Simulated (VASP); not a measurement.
# CsKICl (P4/mmm) in VASP: further runs

Runs on CsKICl. Level: PBEsol. Tasks: relaxation of cell and atoms.

Everything below comes from runs of VASP 6.6.1. Logs are shortened: lines on timing, memory, paths and dates and some standing lists are left out, and cuts for length are marked.

### 1 The cell of the first run

It takes space group P4/mmm (No. 123, tetragonal). Conventional cell: a = 4.991 Å, b = 4.991 Å, c = 7.509 Å, α = 90.00°, β = 90.00°, γ = 90.00°. K (site symmetry 4/mmm) has 4 I at 3.53 Å and 2 Cl at 3.75 Å within 4.6 Å. Cs (site symmetry 4/mmm) has 4 Cl at 3.53 Å and 2 I at 3.75 Å within 4.6 Å. Within 4.6 Å of I (site symmetry 4/mmm) lie 4 K at 3.53 Å and 2 Cs at 3.75 Å. Within 4.6 Å of Cl (site symmetry 4/mmm) lie 4 Cs at 3.53 Å and 2 K at 3.75 Å.

### 2 Relaxation of cell and atoms, PBEsol, target pressure 5 GPa, at which the enthalpy is minimised

INCAR reads:

```
SYSTEM = CsKICl
PREC = Accurate
ENCUT = 600
EDIFF = 1E-6
ISMEAR = 0
SIGMA = 0.01
LREAL = .False.
LASPH = .True.
NELM = 100
ALGO = Normal
ISIF = 3
LWAVE = .False.
LCHARG = .False.
GGA = PS
IBRION = 2
NSW = 80
EDIFFG = -0.01
PSTRESS = 50.0
```

KPOINTS reads:

```
Automatic mesh
0
Gamma
  4 4 4
  0 0 0
```

POSCAR reads:

```
CsKICl
1.0
    4.9911130000      0.0000000000      0.0000000000
    0.0000000000      4.9911130000      0.0000000000
    0.0000000000      0.0000000000      7.5094190000
K Cs I Cl
1 1 1 1
Direct
    0.0000000000      0.0000000000      0.0000000000
    0.5000000000      0.5000000000      0.5000000000
    0.5000000000      0.5000000000      0.0000000000
    0.0000000000      0.0000000000      0.5000000000
```

Potentials or basis: VASP PAW PBE potentials, release 64 (K_sv, Cs_sv, I, Cl).

Launch:

```console
cat potpaw_PBE.64/K_sv/POTCAR potpaw_PBE.64/Cs_sv/POTCAR potpaw_PBE.64/I/POTCAR potpaw_PBE.64/Cl/POTCAR > POTCAR
mpirun -np 1 vasp_std > vasp.out
```

OUTCAR:

```text
SYSTEM = CsKICl
   PREC = Accurate
   ENCUT = 600
   EDIFF = 1E-6
   ISMEAR = 0
   LREAL = .False.
   LASPH = .True.
   NELM = 100
   ISIF = 3
   GGA = PS
   IBRION = 2
   NSW = 80
   EDIFFG = -0.01
   PSTRESS = 50.0

 ion  position               nearest neighbor table
   1  0.000  0.000  0.000-   3 3.53   3 3.53   3 3.53   3 3.53
   2  0.500  0.500  0.500-
   3  0.500  0.500  0.000-   1 3.53   1 3.53   1 3.53   1 3.53
   4  0.000  0.000  0.500-

  LATTYP: Found a simple tetragonal cell.
 ALAT       =     4.9911130000
 C/A-ratio  =     1.5045580014

  Lattice vectors:

 A1 = (   4.9911130000,   0.0000000000,   0.0000000000)
 A2 = (   0.0000000000,   4.9911130000,   0.0000000000)
 A3 = (   0.0000000000,   0.0000000000,   7.5094190000)

Analysis of symmetry for initial positions (statically):
=====================================================================
 Subroutine PRICEL returns:
 Original cell was already a primitive cell.

 Routine SETGRP: Setting up the symmetry group for a
 simple tetragonal supercell.

 Subroutine GETGRP returns: Found 16 space group operations
 (whereof 16 operations were pure point group operations)
 out of a pool of 16 trial point group operations.

The static configuration has the point symmetry D_4h.

Analysis of symmetry for dynamics (positions and initial velocities):
=====================================================================
 Subroutine PRICEL returns:
 Original cell was already a primitive cell.

 Routine SETGRP: Setting up the symmetry group for a
 simple tetragonal supercell.

 Subroutine GETGRP returns: Found 16 space group operations
 (whereof 16 operations were pure point group operations)
 out of a pool of 16 trial point group operations.

The dynamic configuration has the point symmetry D_4h.

 Subroutine INISYM returns: Found 16 space group operations
 (whereof 16 operations are pure point group operations),
 and found     1 'primitive' translations

----------------------------------------------------------------------------------------

                                     Primitive cell

  volume of cell :     187.0687

  direct lattice vectors                    reciprocal lattice vectors
     4.991113000  0.000000000  0.000000000     0.200356113  0.000000000  0.000000000
     0.000000000  4.991113000  0.000000000     0.000000000  0.200356113  0.000000000
     0.000000000  0.000000000  7.509419000     0.000000000  0.000000000  0.133166094

  length of vectors
     4.991113000  4.991113000  7.509419000     0.200356113  0.200356113  0.133166094

  position of ions in fractional coordinates (direct lattice)
     0.000000000  0.000000000  0.000000000
     0.500000000  0.500000000  0.500000000
     0.500000000  0.500000000  0.000000000
     0.000000000  0.000000000  0.500000000

  ion indices of the primitive-cell ions
   primitive index   ion index
                 1           1
                 2           2
                 3           3
                 4           4

----------------------------------------------------------------------------------------

 KPOINTS: Automatic mesh

Automatic generation of k-mesh.
 Grid dimensions read from file:
 generate k-points for:    4    4    4

 Generating k-lattice:

  Cartesian coordinates                     Fractional coordinates (reciprocal lattice)
     0.050089028  0.000000000  0.000000000     0.250000000  0.000000000  0.000000000
     0.000000000  0.050089028  0.000000000     0.000000000  0.250000000  0.000000000
     0.000000000  0.000000000  0.033291524     0.000000000  0.000000000  0.250000000

  Length of vectors
     0.050089028  0.050089028  0.033291524

  Shift w.r.t. Gamma in fractional coordinates (k-lattice)
     0.000000000  0.000000000  0.000000000

 Subroutine IBZKPT returns following result:
 ===========================================

 Found     18 irreducible k-points:

 Following reciprocal coordinates:
            Coordinates               Weight
  0.000000  0.000000  0.000000      1.000000
  0.250000  0.000000  0.000000      4.000000
[... 39 lines left out ...]
   EFERMI =   0.00;   METHOD = LEGACY
   ISMEAR =     0;   SIGMA  =   0.01  broadening in eV -4-tet -1-fermi 0-gaus
   EFERMI_NEDOS =   21; number of points for ismear=-14 and -15
   IALGO  =     38    algorithm
   IMIX   =      4    mixing-type and parameters
     AMIX     =   0.40;   BMIX     =  1.00
     AMIX_MAG =   1.60;   BMIX_MAG =  1.00
  volume/ion in A,a.u.               =      46.77       315.60
  Fermi-wavevector in a.u.,A,eV,Ry     =   0.908778  1.717341 11.236743  0.825877
  Thomas-Fermi vector in A             =   2.032744
   LORBIT       =      0    0 simple, 1 ext, 2 COOP (PROOUT), +10 PAW based schemes
   GGA     = PS    functional components
   LHFCALC =     F    Hartree Fock is set to
   AEXX    =    0.0000 exact exchange contribution
   IVDW    =     0    specifies the selected vdW correction
   LEPSILON=     F    determine dielectric tensor
   LRPA    =     F    only Hartree local field effects (RPA)
 conjugate gradient relaxation of ions
 non-spin polarized calculation
 Gauss-broadening in eV      SIGMA  =   0.01
  energy-cutoff  :      600.00
  volume of cell :      187.07
 maximum number of plane-waves:      6284
 NGX is ok and might be reduce to    40
   NGX = 19   NGY = 19   NGZ = 29

--------------------------------------- Ionic step        1  -------------------------------------------

 number of electron      31.9999995 magnetization

 Free energy of the ion-electron system (eV)
  ---------------------------------------------------
  ext. energy  EPLUGINS =         0.00000000
  ---------------------------------------------------
  free energy    TOTEN  =       -12.51232913 eV

  energy without entropy =      -12.51232913  energy(sigma->0) =      -12.51232913

 E-fermi :  -1.2239     XC(G=0):  -7.0422

 val. band max:       -1.2832932053   @ k =   0.5000   0.5000   0.0000
 cond. band min:       2.7106401061   @ k =   0.0000   0.0000   0.0000
 fundamental gap:      3.9939333115
 Fermi energy:        -1.2239108951

 k-point     1 :       0.0000    0.0000    0.0000
  band No.  band energies     occupation
      1     -29.7355      2.00000
      2     -20.5819      2.00000
      3     -13.2866      2.00000
      4     -13.2866      2.00000
      5     -13.2784      2.00000
      6     -13.2715      2.00000
[... 12 lines left out ...]
     19       5.0581      0.00000
     20       5.1059      0.00000
[... 620 lines left out ...]
  FREE ENERGIE OF THE ION-ELECTRON SYSTEM (eV)
  ---------------------------------------------------
  free  energy   TOTEN  =       -12.0857350093 eV

  energy  without entropy=      -12.0857350093  energy(sigma->0) =      -12.08573501

  enthalpy is  TOTEN    =        -7.7365416301 eV   P V=        4.3491933792

--------------------------------------- Ionic step        7  -------------------------------------------

 number of electron      32.0000001 magnetization

 Free energy of the ion-electron system (eV)
  ---------------------------------------------------
  ext. energy  EPLUGINS =         0.00000000
  ---------------------------------------------------
  free energy    TOTEN  =       -12.10941242 eV

  energy without entropy =      -12.10941242  energy(sigma->0) =      -12.10941242

 E-fermi :   0.7000     XC(G=0):  -8.2846

 val. band max:        0.6193300399   @ k =   0.5000   0.5000   0.0000
 cond. band min:       4.7492692289   @ k =   0.5000   0.5000   0.0000
 fundamental gap:      4.1299391890
 Fermi energy:         0.7000357514

 k-point     1 :       0.0000    0.0000    0.0000
  band No.  band energies     occupation
      1     -27.7433      2.00000
      2     -18.6851      2.00000
      3     -12.2360      2.00000
      4     -11.3734      2.00000
      5     -11.3734      2.00000
      6     -11.3250      2.00000
[... 12 lines left out ...]
     19       6.4789      0.00000
     20       6.7295      0.00000
[... 411 lines left out ...]
 POSITION                                       TOTAL-FORCE (eV/Angst)
 -----------------------------------------------------------------------------------
      0.00000      0.00000      6.74309         0.000000      0.000000      0.000000
      2.27918      2.27918      3.37154         0.000000      0.000000      0.000000
      2.27918      2.27918      0.00000        -0.000000      0.000000      0.000000
      0.00000      0.00000      3.37154        -0.000000      0.000000      0.000000
 -----------------------------------------------------------------------------------
    total drift:                                0.000000     -0.000000      0.000000

  FREE ENERGIE OF THE ION-ELECTRON SYSTEM (eV)
  ---------------------------------------------------
  free  energy   TOTEN  =       -12.1094124154 eV

  energy  without entropy=      -12.1094124154  energy(sigma->0) =      -12.10941242

  enthalpy is  TOTEN    =        -7.7368536866 eV   P V=        4.3725587288

 reached required accuracy - stopping structural energy minimisation
```

Run time: 3.9 min. Hardware: 1 thread of Intel Xeon 6975P-C (Granite Rapids), shared host; peak memory 0.39 GiB.

Results:

```
Free energy                                            : -12.1094 eV
Relaxed volume                                         : 35.03 Å³/atom
Relaxed cell                                           : a = 4.558 Å, b = 4.558 Å, c = 6.743 Å, α = 90.00°, β = 90.00°, γ = 90.00°
Space group after relaxing (to 0.05 Å)                 : P4/mmm (No. 123)
Energy change on relaxing (the enthalpy is what falls) : +100.7 meV/atom
Ionic steps                                            : 7
Pressure after relaxing                                : 5.0 GPa
Band gap on the k mesh                                 : 4.13 eV, direct
```

The path:
```tsv
step	energy change (eV)	largest force (eV/Å)	pressure (GPa)	volume (Å³)
1	0.0000	0.0000	-0.71	187.07
2	0.2635	0.0000	3.80	145.48
3	0.3959	0.0000	4.91	140.60
4	0.4222	0.0000	5.12	139.76
5	0.4249	0.0000	5.15	139.42
6	0.4266	0.0000	5.16	139.36
7	0.4029	0.0000	4.98	140.11
```

Final structure:
```cif
data_structure
_symmetry_space_group_name_H-M 'P 1'
_symmetry_Int_Tables_number 1
_cell_length_a 4.5584
_cell_length_b 4.5584
_cell_length_c 6.7431
_cell_angle_alpha 90.000
_cell_angle_beta 90.000
_cell_angle_gamma 90.000
_cell_volume 140.11
loop_
_atom_site_label
_atom_site_type_symbol
_atom_site_fract_x
_atom_site_fract_y
_atom_site_fract_z
_atom_site_occupancy
K1 K 0.00000 0.00000 0.00000 1
Cs1 Cs 0.50000 0.50000 0.50000 1
I1 I 0.50000 0.50000 0.00000 1
Cl1 Cl 0.00000 0.00000 0.50000 1
```

Caveat: the cell is relaxed towards a set pressure, so the enthalpy falls and the energy may rise; the volume moved by over 15 % at a fixed basis, so the end points are rough; the PAW data sets were made with another functional, which shifts forces and pressure a little; spin-orbit coupling is left out, which moves the levels of the heavy elements. A k mesh can miss the band edges.

### 3 Relaxation of cell and atoms, PBEsol, target pressure 10 GPa, at which the enthalpy is minimised

INCAR reads:

```
SYSTEM = CsKICl
  ALGO = Normal
  EDIFF = 1E-6
  EDIFFG = -0.01
  ENCUT = 600
  GGA = PS
  IBRION = 2
  ISIF = 3
  ISMEAR = 0
  LASPH = .True.
  LCHARG = .False.
  LREAL = .False.
  LWAVE = .False.
  NELM = 80
  NSW = 80
  PREC = Accurate
  PSTRESS = 100.0
  SIGMA = 0.01
```

KPOINTS reads:

```
k-points
0
Gamma
  4 4 4
  0 0 0
```

POSCAR is that of step 2.

Potentials or basis: VASP PAW PBE potentials, release 64 (K_sv, Cs_sv, I, Cl).

Launch:

```console
cat potpaw_PBE.64/K_sv/POTCAR potpaw_PBE.64/Cs_sv/POTCAR potpaw_PBE.64/I/POTCAR potpaw_PBE.64/Cl/POTCAR > POTCAR
mpirun -np 1 vasp_std > vasp.out
```

Wall time 3.8 min (1 thread of Intel Xeon 6975P-C (Granite Rapids), shared host); peak memory 0.41 GiB.

Results (log left out):

```
Free energy                                            : -11.4343 eV
Relaxed volume                                         : 31.30 Å³/atom
Relaxed cell                                           : a = 4.395 Å, b = 4.395 Å, c = 6.482 Å, α = 90.00°, β = 90.00°, γ = 90.00°
Space group after relaxing (to 0.05 Å)                 : P4/mmm (No. 123)
Energy change on relaxing (the enthalpy is what falls) : +269.5 meV/atom
Ionic steps                                            : 8
Pressure after relaxing                                : 10.0 GPa
Band gap on the k mesh                                 : 3.53 eV, direct
```

Step by step:
```
step  energy change (eV)  largest force (eV/Å)  pressure (GPa)  volume (Å³)
   1              0.0000                0.0000           -0.71       187.07
   2              1.9452                0.0000           15.98       114.56
   3              1.0750                0.0000            9.97       125.47
   4              1.1431                0.0000           10.45       124.41
   5              1.1560                0.0000           10.55       123.98
   6              1.1514                0.0000           10.52       124.04
   7              1.0430                0.0000            9.75       125.76
   8              1.0780                0.0000           10.00       125.19
```

Final structure:
```cif
data_structure
_symmetry_space_group_name_H-M 'P 1'
_symmetry_Int_Tables_number 1
_cell_length_a 4.3946
_cell_length_b 4.3946
_cell_length_c 6.4822
_cell_angle_alpha 90.000
_cell_angle_beta 90.000
_cell_angle_gamma 90.000
_cell_volume 125.19
loop_
_atom_site_label
_atom_site_type_symbol
_atom_site_fract_x
_atom_site_fract_y
_atom_site_fract_z
_atom_site_occupancy
K1 K 0.00000 0.00000 0.00000 1
Cs1 Cs 0.50000 0.50000 0.50000 1
I1 I 0.50000 0.50000 0.00000 1
Cl1 Cl 0.00000 0.00000 0.50000 1
```

Levels at points of the mesh, in eV from the valence-band top:
```csv
k point,band 12,band 13,band 14,band 15,band 16,band 17,band 18,band 19,band 20
"(0.00, 0.00, 0.00)",-0.99,-0.99,-0.69,-0.69,-0.24,3.58,4.30,5.43,5.69
"(0.50, 0.00, 0.00)",-2.22,-2.02,-1.91,-1.19,-0.23,5.05,5.99,6.67,6.80
"(0.50, 0.50, 0.00)",-1.56,-1.56,-0.67,-0.67,0.00,3.53,3.53,5.82,7.40
"(0.00, 0.00, 0.50)",-1.91,-1.00,-1.00,-0.80,-0.80,4.15,4.41,5.51,5.91
"(0.50, 0.00, 0.50)",-2.30,-2.03,-1.77,-1.70,-1.29,5.84,5.93,6.95,6.95
"(0.50, 0.50, 0.50)",-1.72,-1.72,-1.59,-0.68,-0.68,5.43,5.43,5.84,5.84
```

Caveat: the cell is relaxed towards a set pressure, so the enthalpy falls and the energy may rise; the volume moved by over 15 % at a fixed basis, so the end points are rough; the PAW data sets were made with another functional, which shifts forces and pressure a little; spin-orbit coupling is left out, which moves the levels of the heavy elements.

### 4 Relaxation of cell and atoms, PBEsol, target pressure 20 GPa, at which the enthalpy is minimised

Changes to INCAR since step 3:

```diff
@@ -13,6 +13,6 @@
   LWAVE = .False.
-  NELM = 80
+  NELM = 100
   NSW = 80
   PREC = Accurate
-  PSTRESS = 100.0
+  PSTRESS = 200.0
   SIGMA = 0.01
```

KPOINTS is that of step 3.

POSCAR is that of step 3.

Launch:

```console
cat potpaw_PBE.64/K_sv/POTCAR potpaw_PBE.64/Cs_sv/POTCAR potpaw_PBE.64/I/POTCAR potpaw_PBE.64/Cl/POTCAR > POTCAR
mpirun -np 1 vasp_std > vasp.out
```

Wall time 4.9 min (1 thread of Intel Xeon Platinum 8488C (Sapphire Rapids), shared host); peak memory 0.39 GiB.

The run converged. Its results:

- Free energy: -9.9805 eV
- Relaxed volume: 27.27 Å³/atom
- Relaxed cell: a = 4.202 Å, b = 4.202 Å, c = 6.179 Å, α = 90.00°, β = 90.00°, γ = 90.00°
- Space group after relaxing (to 0.05 Å): P4/mmm (No. 123)
- Energy change on relaxing (the enthalpy is what falls): +633.0 meV/atom
- Ionic steps: 10
- Pressure after relaxing: 20.0 GPa
- Band gap on the k mesh: 2.57 eV, direct

Step by step:
```
step  energy change (eV)  largest force (eV/Å)  pressure (GPa)  volume (Å³)
   1              0.0000                0.0000           -0.71       187.07
   2             17.6586                0.0000          116.58        66.49
   3              1.6670                0.0000           14.09       117.50
   4              2.2509                0.0000           18.06       111.66
   5              2.5469                0.0000           20.08       109.17
   6              2.5812                0.0000           20.29       108.76
   7              2.5533                0.0000           20.15       108.91
   8              2.5540                0.0000           20.16       108.91
   9              2.5080                0.0000           19.85       109.28
  10              2.5318                0.0000           20.01       109.09
```

Final structure:
```cif
data_structure
_symmetry_space_group_name_H-M 'P 1'
_symmetry_Int_Tables_number 1
_cell_length_a 4.2018
_cell_length_b 4.2018
_cell_length_c 6.1788
_cell_angle_alpha 90.000
_cell_angle_beta 90.000
_cell_angle_gamma 90.000
_cell_volume 109.09
loop_
_atom_site_label
_atom_site_type_symbol
_atom_site_fract_x
_atom_site_fract_y
_atom_site_fract_z
_atom_site_occupancy
K1 K 0.00000 0.00000 0.00000 1
Cs1 Cs 0.50000 0.50000 0.50000 1
I1 I 0.50000 0.50000 0.00000 1
Cl1 Cl 0.00000 0.00000 0.50000 1
```

Levels at points of the mesh, in eV from the valence-band top:
| k point | band 14 | band 15 | band 16 | band 17 | band 18 | band 19 |
| --- | --- | --- | --- | --- | --- | --- |
| (0.00, 0.00, 0.00) | -1.04 | -1.04 | -0.30 | 2.62 | 4.30 | 4.70 |
| (0.50, 0.00, 0.00) | -2.72 | -1.80 | -0.30 | 4.50 | 5.80 | 6.13 |
| (0.50, 0.50, 0.00) | -0.86 | -0.86 | 0.00 | 2.57 | 2.57 | 5.74 |
| (0.00, 0.00, 0.50) | -1.41 | -1.23 | -1.23 | 3.29 | 3.52 | 5.63 |
| (0.50, 0.00, 0.50) | -2.54 | -2.48 | -1.95 | 5.54 | 5.61 | 6.67 |
| (0.50, 0.50, 0.50) | -2.25 | -0.87 | -0.87 | 4.80 | 4.80 | 5.28 |

Caveat: the cell is relaxed towards a set pressure, so the enthalpy falls and the energy may rise; the volume moved by over 15 % at a fixed basis, so the end points are rough; the PAW data sets were made with another functional, which shifts forces and pressure a little; spin-orbit coupling is left out, which moves the levels of the heavy elements. A k mesh can miss the band edges.

### 5 Summary

| cell | gap on the mesh (eV) | pressure (GPa) |
| --- | --- | --- |
| relaxed to 5 GPa | 4.13 | 5.0 |
| relaxed to 10 GPa | 3.53 | 10.0 |
| relaxed to 20 GPa | 2.57 | 20.0 |

Alike in all rows: task relaxation of cell and atoms; level PBEsol; potentials or basis VASP PAW PBE potentials, release 64 (K_sv, Cs_sv, I, Cl); no spin polarisation; k mesh 4 × 4 × 4; cutoff (eV) 600; smearing gaussian 0.01 eV.

Caveats: the cell is relaxed towards a set pressure, so the enthalpy falls and the energy may rise; the volume moved by over 15 % at a fixed basis, so the end points are rough; the PAW data sets were made with another functional, which shifts forces and pressure a little; spin-orbit coupling is left out, which moves the levels of the heavy elements.

Total energies depend on the potentials used, so only differences within one code and one set of settings carry meaning.
